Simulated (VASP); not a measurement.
A run of VASP 6.6.1 is set up as follows.

The input INCAR:

```
  PREC = Accurate
  ENCUT = 500
  EDIFF = 1E-6
  ISMEAR = -1
  SIGMA = 0.05
  LREAL = False
  LASPH = True
  NELM = 200
  ALGO = Normal
  ISIF = 2
  LWAVE = False
  LCHARG = True
  ISPIN = 2
  MAGMOM = 5.2 0
  LORBIT = 11
  LMAXMIX = 4
  LDAU = True
  LDAUTYPE = 2
  LDAUL = 2 -1
  LDAUU = 6 0
  LDAUJ = 0 0
  LDAUPRINT = 1
  GGA = PS
  LELF = True
  LVHAR = True
  NBANDS = 20
  GGA_COMPAT = False
```

KPOINTS

```
Automatic mesh
0
Gamma
  8 8 8
```

Contents of POSCAR:

```
MnSe
1.0
    0.0000000000      2.9100000000      2.9100000000
    2.9100000000      0.0000000000      2.9100000000
    2.9100000000      2.9100000000      0.0000000000
Mn Se
1 1
Direct
    0.0000000000      0.0000000000      0.0000000000
    0.7500000000      0.7500000000      0.7500000000
```

Potentials or basis: VASP PAW PBE potentials, release 64 (Mn_pv, Se).

Launch:

```bash
$ cat potpaw_PBE.64/Mn_pv/POTCAR potpaw_PBE.64/Se/POTCAR > POTCAR
$ mpirun -np 1 vasp_std > vasp.out
```

(1) Estimate the pressure.

(2) Predict the net moment.

(3) Predict the site moments.

(4) Predict the band gap on the k mesh.

Results:

(1) 5.0 GPa.

(2) 5.00 μB per cell.

(3) Mn +4.65; Se -0.00 μB.

(4) 0.98 eV.

Caveat: the cell stands under pressure; the PAW data sets were made with another functional, which shifts forces and pressure a little; a cell with one magnetic atom can't hold antiferromagnetic order, which such compounds often take.

The PBEsol+U single point behind this (2 atoms in its input) took 49 s (wall time) on one MPI rank of Intel Xeon Platinum 8375C (Ice Lake). The host was shared with other jobs.
